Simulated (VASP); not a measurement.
# Dielectric function of BaTiO3

Aim: the dielectric function of BaTiO3 for independent particles, and its static limit with local fields. The cell has space group P4mm. The start is a cell from a database of measured crystal structures.

Calculated with VASP 6.6.1; PBE, no spin polarisation; plane waves and PAW (Ba_sv_GW, Ti_sv, O).

The database entry behind the starting cell differs from later determinations by our own check (c/a about 0.6 % short), so it need not match the best structure at ambient conditions.

## Step 1: Starting point

It takes space group P4mm (No. 99, tetragonal). The conventional cell has a = 4.000 Å, b = 4.000 Å, c = 4.018 Å, α = 90.00°, β = 90.00°, γ = 90.00°. Ba has 12 O at 2.79 to 2.88 Å nearest. Nearest to Ti lie 6 O at 1.89 to 2.13 Å. Nearest to O lie 2 Ti at 2.00 Å and 4 Ba at 2.79 to 2.88 Å. Nearest to O lie 2 Ti at 1.89 to 2.13 Å and 4 Ba at 2.83 Å. Farther neighbours and most contacts between anions are not listed.

## Step 2: Ground state

The ground state comes first.

Input file INCAR:

```
SYSTEM = BaTiO3
PREC = Accurate
ENCUT = 520
EDIFF = 1E-07
NELM = 100
ISMEAR = 0
SIGMA = 0.05
LREAL = .FALSE.
ALGO = Normal
GGA = PE
NBANDS = 26
LASPH = .TRUE.
LORBIT = 11
LWAVE = .FALSE.
LCHARG = .FALSE.
KPAR = 4
```

Input file POSCAR:

```
BaTiO3
1.0
    3.9998000000      0.0000000000      0.0000000000
    0.0000000000      3.9998000000      0.0000000000
    0.0000000000      0.0000000000      4.0180000000
Ba Ti O
1 1 3
Direct
    0.0000000000      0.0000000000      0.0000000000
    0.5000000000      0.5000000000      0.4900000000
    0.0000000000      0.5000000000      0.5170000000
    0.5000000000      0.0000000000      0.5170000000
    0.5000000000      0.5000000000      0.0190000000
```

Input file KPOINTS:

```
Automatic mesh
0
Gamma
6 6 6
0 0 0
```

PAW data sets: Ba_sv_GW, Ti_sv and O (PBE family, release 64).

Launch:

```
$ mpirun -np 4 vasp_std
```

The runs that follow: spectrum; static response with local fields. Settings of the main run: PAW datasets (Ba_sv_GW, Ti_sv, O), PAW release PBE 64, 8×8×8 k-mesh, ENCUT 520 eV, ISMEAR 0, SIGMA 0.05 eV.

**Question.** What will these runs give for the results at each level?

Local fields, and the bands above those summed, take the mean static value from 6.51 to 6.42. Excitons and quasiparticle shifts are absent, so the onset can't be set against measurement and its shape can differ. Spin-orbit coupling is left out; with Ba in the cell it can split or shift band edges, by an amount that depends on which atoms form them and isn't tested here.

| Item | Value |
| --- | --- |
| PBE, independent particles | eps xx at zero frequency 6.59, centre of weight of eps2 xx, over the range kept, at 10.85 eV, mesh 8×8×8 |
| PBE, with local fields | eps 6.56, 6.56, 6.14 |

The atoms weren't relaxed and carry forces of up to 0.26 eV/Å at PBE in the first static run, so the numbers belong to the given coordinates, and a relaxation would change them.

Run times and hardware (VASP, PBE, BaTiO3, 5 atoms, cutoff 520 eV), all on 4 MPI ranks of AMD EPYC 9R45 (Zen 5), shared host:

| run | k-mesh | wall time |
| --- | --- | --- |
| SCF | 6×6×6 | 18 s |
| SCF and optical response | 8×8×8 | 50 s |
| dielectric response | 8×8×8 | 12 min |

[Lines on the potential files, build, host, timing and source positions are cut from VASP's logs without a mark.]

[Logs are printed without paths, hosts, clocks, repeated set-up lines and the standing remarks that a program may print on its own settings, such as how far it seeks lower states.]

[Hosts, paths, dates, database ids (printed as entryN), source tags and the programs' standing remarks are cut or masked in the printed files.]
